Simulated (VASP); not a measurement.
# HgPt (P4/mmm) in VASP: notebook

HgPt is run at these levels: PBEsol; tasks: single point, relaxation of cell and atoms.

Everything below comes from runs of VASP 6.6.1. Logs are shortened: lines on timing, memory, paths and dates and some standing lists are left out, and cuts for length are marked.

## 1. The cell of the first run

It takes space group P4/mmm (No. 123, tetragonal). The conventional cell has a = 2.971 Å, b = 2.971 Å, c = 3.825 Å, α = 90.00°, β = 90.00°, γ = 90.00°. Hg (site symmetry 4/mmm) has 8 Pt at 2.84 Å and 6 Hg at 2.97 to 3.83 Å within 3.9 Å. Within 3.9 Å of Pt (site symmetry 4/mmm) lie 8 Hg at 2.84 Å and 6 Pt at 2.97 to 3.83 Å.

## 2. Single point, PBEsol

The input, INCAR:

```
  PREC = Accurate
  ENCUT = 500
  EDIFF = 1E-6
  ISMEAR = 0
  SIGMA = 0.1
  LREAL = False
  LASPH = True
  NELM = 120
  ALGO = Normal
  ISIF = 2
  LWAVE = False
  LCHARG = False
  GGA = PS
  NBANDS = 18
  GGA_COMPAT = False
```

The input, KPOINTS:

```
regular mesh
0
Gamma
  14 14 12
```

The input, POSCAR:

```
HgPt
1.0
    2.9710000000      0.0000000000      0.0000000000
    0.0000000000      2.9710000000      0.0000000000
    0.0000000000      0.0000000000      3.8250000000
Hg Pt
1 1
Direct
    0.0000000000      0.0000000000      0.0000000000
    0.5000000000      0.5000000000      0.5000000000
```

Potentials or basis: VASP PAW PBE potentials, release 64 (Hg, Pt).

Run with:

```sh
> cat potpaw_PBE.64/Hg/POTCAR potpaw_PBE.64/Pt/POTCAR > POTCAR
> mpirun -np 1 vasp_std > vasp.out
```

OUTCAR:

```text
PREC = Accurate
   ENCUT = 500
   EDIFF = 1E-6
   ISMEAR = 0
   LREAL = False
   LASPH = True
   NELM = 120
   ISIF = 2
   GGA = PS

 ion  position               nearest neighbor table
   1  0.000  0.000  0.000-   2 2.84   2 2.84   2 2.84   2 2.84   2 2.84   2 2.84   2 2.84   2 2.84

   2  0.500  0.500  0.500-   1 2.84   1 2.84   1 2.84   1 2.84   1 2.84   1 2.84   1 2.84   1 2.84

  LATTYP: Found a simple tetragonal cell.
 ALAT       =     2.9710000000
 C/A-ratio  =     1.2874453046

  Lattice vectors:

 A1 = (   2.9710000000,   0.0000000000,   0.0000000000)
 A2 = (   0.0000000000,   2.9710000000,   0.0000000000)
 A3 = (   0.0000000000,   0.0000000000,   3.8250000000)

Analysis of symmetry for initial positions (statically):
=====================================================================
 Subroutine PRICEL returns:
 Original cell was already a primitive cell.

 Routine SETGRP: Setting up the symmetry group for a
 simple tetragonal supercell.

 Subroutine GETGRP returns: Found 16 space group operations
 (whereof 16 operations were pure point group operations)
 out of a pool of 16 trial point group operations.

The static configuration has the point symmetry D_4h.

Analysis of symmetry for dynamics (positions and initial velocities):
=====================================================================
 Subroutine PRICEL returns:
 Original cell was already a primitive cell.

 Routine SETGRP: Setting up the symmetry group for a
 simple tetragonal supercell.

 Subroutine GETGRP returns: Found 16 space group operations
 (whereof 16 operations were pure point group operations)
 out of a pool of 16 trial point group operations.

The dynamic configuration has the point symmetry D_4h.

 Subroutine INISYM returns: Found 16 space group operations
 (whereof 16 operations are pure point group operations),
 and found     1 'primitive' translations

----------------------------------------------------------------------------------------

                                     Primitive cell

  volume of cell :      33.7627

  direct lattice vectors                    reciprocal lattice vectors
     2.971000000  0.000000000  0.000000000     0.336587008  0.000000000  0.000000000
     0.000000000  2.971000000  0.000000000     0.000000000  0.336587008  0.000000000
     0.000000000  0.000000000  3.825000000     0.000000000  0.000000000  0.261437908

  length of vectors
     2.971000000  2.971000000  3.825000000     0.336587008  0.336587008  0.261437908

  position of ions in fractional coordinates (direct lattice)
     0.000000000  0.000000000  0.000000000
     0.500000000  0.500000000  0.500000000

  ion indices of the primitive-cell ions
   primitive index   ion index
                 1           1
                 2           2

----------------------------------------------------------------------------------------

 KPOINTS: regular mesh

Automatic generation of k-mesh.
 Grid dimensions read from file:
 generate k-points for:   14   14   12

 Generating k-lattice:

  Cartesian coordinates                     Fractional coordinates (reciprocal lattice)
     0.024041929  0.000000000  0.000000000     0.071428571  0.000000000  0.000000000
     0.000000000  0.024041929  0.000000000     0.000000000  0.071428571  0.000000000
     0.000000000  0.000000000  0.021786492     0.000000000  0.000000000  0.083333333

  Length of vectors
     0.024041929  0.024041929  0.021786492

  Shift w.r.t. Gamma in fractional coordinates (k-lattice)
     0.000000000  0.000000000  0.000000000

 Subroutine IBZKPT returns following result:
 ===========================================

 Found    252 irreducible k-points:

 Following reciprocal coordinates:
            Coordinates               Weight
  0.000000  0.000000  0.000000      1.000000
  0.071429  0.000000  0.000000      4.000000
  0.142857  0.000000  0.000000      4.000000
  0.214286  0.000000  0.000000      4.000000
  0.285714  0.000000  0.000000      4.000000
  0.357143  0.000000  0.000000      4.000000
[... 16 lines left out ...]
  0.285714  0.214286  0.000000      8.000000
  0.357143  0.214286  0.000000      8.000000
 [... further k-points ...]
   k-points           NKPTS =    252   k-points in BZ     NKDIM =    252   number of bands    NBANDS=     18
   number of dos      NEDOS =    301   number of ions     NIONS =      2
   total plane-waves  NPLWV =  16128
   dimension x,y,z NGX =    24 NGY =   24 NGZ =   28
   dimension x,y,z NGXF=    48 NGYF=   48 NGZF=   56
   ions per type =               1   1
   NGX,Y,Z   is equivalent  to a cutoff of  13.43, 13.43, 12.17 a.u.
   NGXF,Y,Z  is equivalent  to a cutoff of  26.86, 26.86, 24.34 a.u.
 SYSTEM =  unknown system
   PREC   = accura    normal or accurate (medium, high low for compatibility)
   ISTART =      0    job   : 0-new  1-cont  2-samecut
   ICHARG =      2    charge: 1-file 2-atom 10-const
   ISPIN  =      1    spin polarized calculation?
   LNONCOLLINEAR =      F non collinear calculations
   LSORBIT =      F    spin-orbit coupling
   LASPH  =      T    aspherical Exc in radial PAW
   ENCUT  =  500.0 eV  36.75 Ry    6.06 a.u.   5.42  5.42  6.97*2*pi/ulx,y,z
   NELM   =    120;   NELMIN=  2; NELMDL= -5     # of ELM steps
   EDIFF  = 0.1E-05   stopping-criterion for ELM
   LREAL  =      F    real-space projection
   EDIFFG = 0.1E-04   stopping-criterion for IOM
   NSW    =      0    number of steps for IOM
   IBRION =     -1    ionic relax: 0-MD 1-quasi-New 2-CG
   NFREE  =      0    steps in history (QN), initial steepest desc. (CG)
   ISIF   =      2    stress and relaxation
   ISYM   =      2    0-nonsym 1-usesym 2-fastsym
   POTIM  = 0.5000    time-step for ionic-motion
   TEBEG  =    0.0;   TEEND  =   0.0 temperature during run
   PSTRESS=    0.0 pullay stress
   NELECT =      22.0000    total number of electrons
   NUPDOWN=      -1.0000    fix difference up-down
   EMIN   =  10.00;   EMAX   =-10.00  energy-range for DOS
   EFERMI =   0.00;   METHOD = LEGACY
   ISMEAR =     0;   SIGMA  =   0.10  broadening in eV -4-tet -1-fermi 0-gaus
   EFERMI_NEDOS =   21; number of points for ismear=-14 and -15
   IALGO  =     38    algorithm
   IMIX   =      4    mixing-type and parameters
     AMIX     =   0.40;   BMIX     =  1.00
     AMIX_MAG =   1.60;   BMIX_MAG =  1.00
  volume/ion in A,a.u.               =      16.88       113.92
  Fermi-wavevector in a.u.,A,eV,Ry     =   1.419287  2.682063 27.407233  2.014375
  Thomas-Fermi vector in A             =   2.540323
   LORBIT       =      0    0 simple, 1 ext, 2 COOP (PROOUT), +10 PAW based schemes
   GGA     = PS    functional components
   LHFCALC =     F    Hartree Fock is set to
   AEXX    =    0.0000 exact exchange contribution
   IVDW    =     0    specifies the selected vdW correction
   LEPSILON=     F    determine dielectric tensor
   LRPA    =     F    only Hartree local field effects (RPA)
 non-spin polarized calculation
 Gauss-broadening in eV      SIGMA  =   0.10
  energy-cutoff  :      500.00
  volume of cell :       33.76
 maximum number of plane-waves:       886
 NGX is ok and might be reduce to    24
   NGX = 11   NGY = 11   NGZ = 13

 number of electron      21.9999995 magnetization

 Free energy of the ion-electron system (eV)
  ---------------------------------------------------
  ext. energy  EPLUGINS =         0.00000000
  ---------------------------------------------------
  free energy    TOTEN  =        -7.52590993 eV

  energy without entropy =       -7.52333027  energy(sigma->0) =       -7.52462010

 E-fermi :   7.3162     XC(G=0): -12.9483

 val. band max:        7.3129534626   @ k =   0.5000   0.2143   0.2500
 cond. band min:       7.3234421453   @ k =   0.4286   0.0714   0.4167
 fundamental gap:      0.0104886827
 Fermi energy:         7.3162492702

 k-point     1 :       0.0000    0.0000    0.0000
  band No.  band energies     occupation
      1      -3.3930      2.00000
      2      -1.4820      2.00000
      3      -1.2963      2.00000
      4       0.2436      2.00000
      5       0.2436      2.00000
      6       0.8947      2.00000
[... 10 lines left out ...]
     17      23.0933      0.00000
     18      25.2815      0.00000

 k-point     2 :       0.0714    0.0000    0.0000
  band No.  band energies     occupation
      1      -3.2797      2.00000
      2      -1.4318      2.00000
      3      -1.2425      2.00000
      4       0.2037      2.00000
      5       0.2628      2.00000
      6       0.8583      2.00000
[... 10 lines left out ...]
     17      23.4170      0.00000
     18      24.7546      0.00000

 k-point     3 :       0.1429    0.0000    0.0000
  band No.  band energies     occupation
      1      -2.9502      2.00000
      2      -1.3082      2.00000
      3      -1.0638      2.00000
      4       0.0935      2.00000
      5       0.3175      2.00000
      6       0.7578      2.00000
[... 10 lines left out ...]
     17      23.2522      0.00000
     18      24.2360      0.00000

 k-point     4 :       0.2143    0.0000    0.0000
  band No.  band energies     occupation
      1      -2.4429      2.00000
      2      -1.1396      2.00000
      3      -0.7544      2.00000
      4      -0.0611      2.00000
      5       0.3992      2.00000
      6       0.6162      2.00000
[... 10 lines left out ...]
     17      22.7340      0.00000
     18      24.0414      0.00000

 k-point     5 :       0.2857    0.0000    0.0000
  band No.  band energies     occupation
      1      -1.8563      2.00000
      2      -0.9075      2.00000
      3      -0.3361      2.00000
      4      -0.2271      2.00000
      5       0.4640      2.00000
      6       0.4939      2.00000
[... 10 lines left out ...]
     17      22.2636      0.00000
     18      23.7058      0.00000

 k-point     6 :       0.3571    0.0000    0.0000
  band No.  band energies     occupation
      1      -1.3909      2.00000
      2      -0.5818      2.00000
      3      -0.3718      2.00000
      4       0.2102      2.00000
      5       0.3308      2.00000
      6       0.5831      2.00000
[... 10 lines left out ...]
     17      21.0317      0.00000
     18      23.2470      0.00000

 k-point     7 :       0.4286    0.0000    0.0000
  band No.  band energies     occupation
      1      -1.1594      2.00000
      2      -0.4696      2.00000
      3      -0.2838      2.00000
      4       0.2407      2.00000
      5       0.6473      2.00000
      6       0.8747      2.00000
[... 10 lines left out ...]
     17      22.0543      0.00000
     18      22.7910      0.00000

 k-point     8 :       0.5000    0.0000    0.0000
  band No.  band energies     occupation
      1      -1.0929      2.00000
      2      -0.5040      2.00000
      3      -0.1730      2.00000
      4       0.2090      2.00000
      5       0.6707      2.00000
      6       1.2533      2.00000
[... 10 lines left out ...]
     17      22.6103      0.00000
     18      23.6345      0.00000
[... 229 lines left out ...]
     17      20.9813      0.00000
     18      22.3058      0.00000

 k-point    20 :       0.4286    0.1429    0.0000
  band No.  band energies     occupation
      1      -0.7604      2.00000
      2      -0.5787      2.00000
      3      -0.4408      2.00000
      4      -0.2844      2.00000
      5       0.1861      2.00000
      6       1.6477      2.00000
[... 10 lines left out ...]
     17      19.4282      0.00000
     18      21.2970      0.00000

 k-point    21 :       0.5000    0.1429    0.0000
  band No.  band energies     occupation
      1      -0.6382      2.00000
      2      -0.6146      2.00000
      3      -0.4598      2.00000
      4      -0.2821      2.00000
      5       0.1784      2.00000
      6       2.1538      2.00000
[... 10 lines left out ...]
     17      19.5343      0.00000
     18      20.7602      0.00000

 k-point    22 :       0.2143    0.2143    0.0000
  band No.  band energies     occupation
      1      -1.6136      2.00000
      2      -0.6447      2.00000
      3      -0.5611      2.00000
      4      -0.2841      2.00000
      5       0.1099      2.00000
      6       0.4166      2.00000
[... 10 lines left out ...]
     17      23.3254      0.00000
     18      23.4837      0.00000

 k-point    23 :       0.2857    0.2143    0.0000
  band No.  band energies     occupation
      1      -1.2215      2.00000
      2      -0.5631      2.00000
      3      -0.4401      2.00000
      4      -0.2704      2.00000
      5      -0.0184      2.00000
      6       0.5958      2.00000
[... 10 lines left out ...]
     17      22.1750      0.00000
     18      22.1870      0.00000

 k-point    24 :       0.3571    0.2143    0.0000
  band No.  band energies     occupation
      1      -0.9869      2.00000
      2      -0.5887      2.00000
      3      -0.4929      2.00000
      4      -0.1567      2.00000
      5      -0.1210      2.00000
      6       1.2658      2.00000
[... 10 lines left out ...]
     17      20.7543      0.00000
     18      20.9663      0.00000

 [... further k-points ...]

------------------------ aborting loop because EDIFF is reached ----------------------------------------

  FORCE on cell =-STRESS in cart. coord.  units (eV):
  Direction    XX          YY          ZZ          XY          YZ          ZX
  --------------------------------------------------------------------------------------
  -------------------------------------------------------------------------------------
  Total        0.8471144      0.8471144      1.0441494      0.0000000      0.0000000      0.0000000
  in kB       40.1990598     40.1990598     49.5491793      0.0000000      0.0000000      0.0000000
  external PRESSURE =      43.3157663 kB  Pullay stress =       0.0000000 kB

 VOLUME and BASIS-vectors are now :
 -----------------------------------------------------------------------------
  energy-cutoff  :      500.00
  volume of cell :       33.76
      direct lattice vectors                 reciprocal lattice vectors
     2.971000000  0.000000000  0.000000000     0.336587008  0.000000000  0.000000000
     0.000000000  2.971000000  0.000000000     0.000000000  0.336587008  0.000000000
     0.000000000  0.000000000  3.825000000     0.000000000  0.000000000  0.261437908

 POSITION                                       TOTAL-FORCE (eV/Angst)
 -----------------------------------------------------------------------------------
      0.00000      0.00000      0.00000         0.000000      0.000000      0.000000
      1.48550      1.48550      1.91250         0.000000      0.000000      0.000000
 -----------------------------------------------------------------------------------
    total drift:                                0.000000      0.000000     -0.000000

  FREE ENERGIE OF THE ION-ELECTRON SYSTEM (eV)
  ---------------------------------------------------
  free  energy   TOTEN  =        -7.5259099335 eV

  energy  without entropy=       -7.5233302688  energy(sigma->0) =       -7.52462010
```

Wall time 1.8 min (1 thread of Intel Xeon 8481C, shared host); peak memory 0.27 GiB.

Results:

* Free energy: -7.5259 eV
* Pressure: 4.3 GPa
* Band gap on the k mesh: zero (bands 11 and 12 overlap by 3.88 eV)

Levels at points of the mesh, in eV from the Fermi level:
```csv
k point,band 8,band 9,band 10,band 11,band 12,band 13,band 14,band 15
"(0.00, 0.00, 0.00)",-3.02,-1.17,-1.17,-0.90,1.53,6.75,8.38,8.38
"(0.50, 0.00, 0.00)",-3.89,-3.54,-2.42,-1.73,0.79,8.79,9.90,10.24
"(0.50, 0.50, 0.00)",-1.53,-1.47,-0.22,-0.22,-0.04,4.07,5.27,9.39
"(0.00, 0.00, 0.50)",-4.44,-2.36,-2.25,-2.25,-1.08,13.67,13.67,14.16
"(0.50, 0.00, 0.50)",-1.95,-1.55,-1.29,-1.17,-1.06,2.69,3.13,13.42
"(0.50, 0.50, 0.50)",-4.51,-1.67,-0.03,1.67,5.10,5.95,5.95,6.08
```

Caveat: the cell stands under pressure; the PAW data sets were made with another functional, which shifts forces and pressure a little; spin-orbit coupling is left out, which moves the levels of the heavy elements.

## 3. Single point, PBEsol

This run uses another cell than the first one, of 17.17 Å³/atom.

The input, INCAR:

```
SYSTEM = HgPt
PREC = Accurate
ENCUT = 520
EDIFF = 1E-7
ISMEAR = -1
SIGMA = 0.15
LREAL = .FALSE.
LASPH = .TRUE.
NELM = 80
ALGO = Fast
ISIF = 2
LWAVE = .FALSE.
LCHARG = .FALSE.
GGA = PS
NBANDS = 18
```

The input, KPOINTS:

```
Automatic mesh
0
G
  14 14 12
  0 0 0
```

The input, POSCAR:

```
HgPt
1.0
    2.9704045840      0.0000000000      0.0000000000
    0.0000000000      2.9704045840      0.0000000000
    0.0000000000      0.0000000000      3.8911719967
Hg Pt
1 1
Direct
    0.0000000000      0.0000000000      0.0000000000
    0.5000000000      0.5000000000      0.5000000000
```

Potentials or basis: VASP PAW PBE potentials, release 64 (Hg, Pt).

Run with:

```sh
> cat potpaw_PBE.64/Hg/POTCAR potpaw_PBE.64/Pt/POTCAR > POTCAR
> mpirun -np 1 vasp_std > vasp.out
```

It took 44 s on 1 thread of Intel Xeon 6975P-C (Granite Rapids), shared host; peak memory 0.27 GiB.

The run converged. Its results:

```
Free energy            : -7.5556 eV
Pressure               : 1.2 GPa
Band gap on the k mesh : zero (bands 11 and 12 overlap by 3.84 eV)
```

Stress tensor (GPa, compression positive):
```
1.06 0.00 0.00
0.00 1.06 0.00
0.00 0.00 1.34
```

Levels at points of the mesh, in eV from the Fermi level:
```
           k point  band 7  band 8  band 9  band 10  band 11  band 12  band 13  band 14  band 15  band 16
(0.00, 0.00, 0.00)   -3.92   -3.03   -1.16    -1.16    -0.86     1.33     6.33     8.52     8.52    14.61
(0.50, 0.00, 0.00)   -4.01   -3.81   -3.45    -2.33    -1.67     0.84     8.45     9.53     9.93    10.52
(0.50, 0.50, 0.00)   -1.56   -1.56   -1.43    -0.09    -0.09     0.01     3.98     5.29     9.19    10.01
(0.00, 0.00, 0.50)   -6.26   -4.37   -2.41    -2.16    -2.16    -1.01    13.54    13.54    14.20    14.20
(0.50, 0.00, 0.50)   -3.54   -1.90   -1.56    -1.22    -1.16    -1.06     2.53     3.07    13.49    13.79
(0.50, 0.50, 0.50)   -4.38   -4.38   -1.68     0.02     1.71     5.14     5.88     5.88     5.92     5.92
```

Caveat: the PAW data sets were made with another functional, which shifts forces and pressure a little; spin-orbit coupling is left out, which moves the levels of the heavy elements.

(Part 1 of 2 ends here.)

The gap in the log of VASP goes by the Fermi energy; the results here count the filled bands.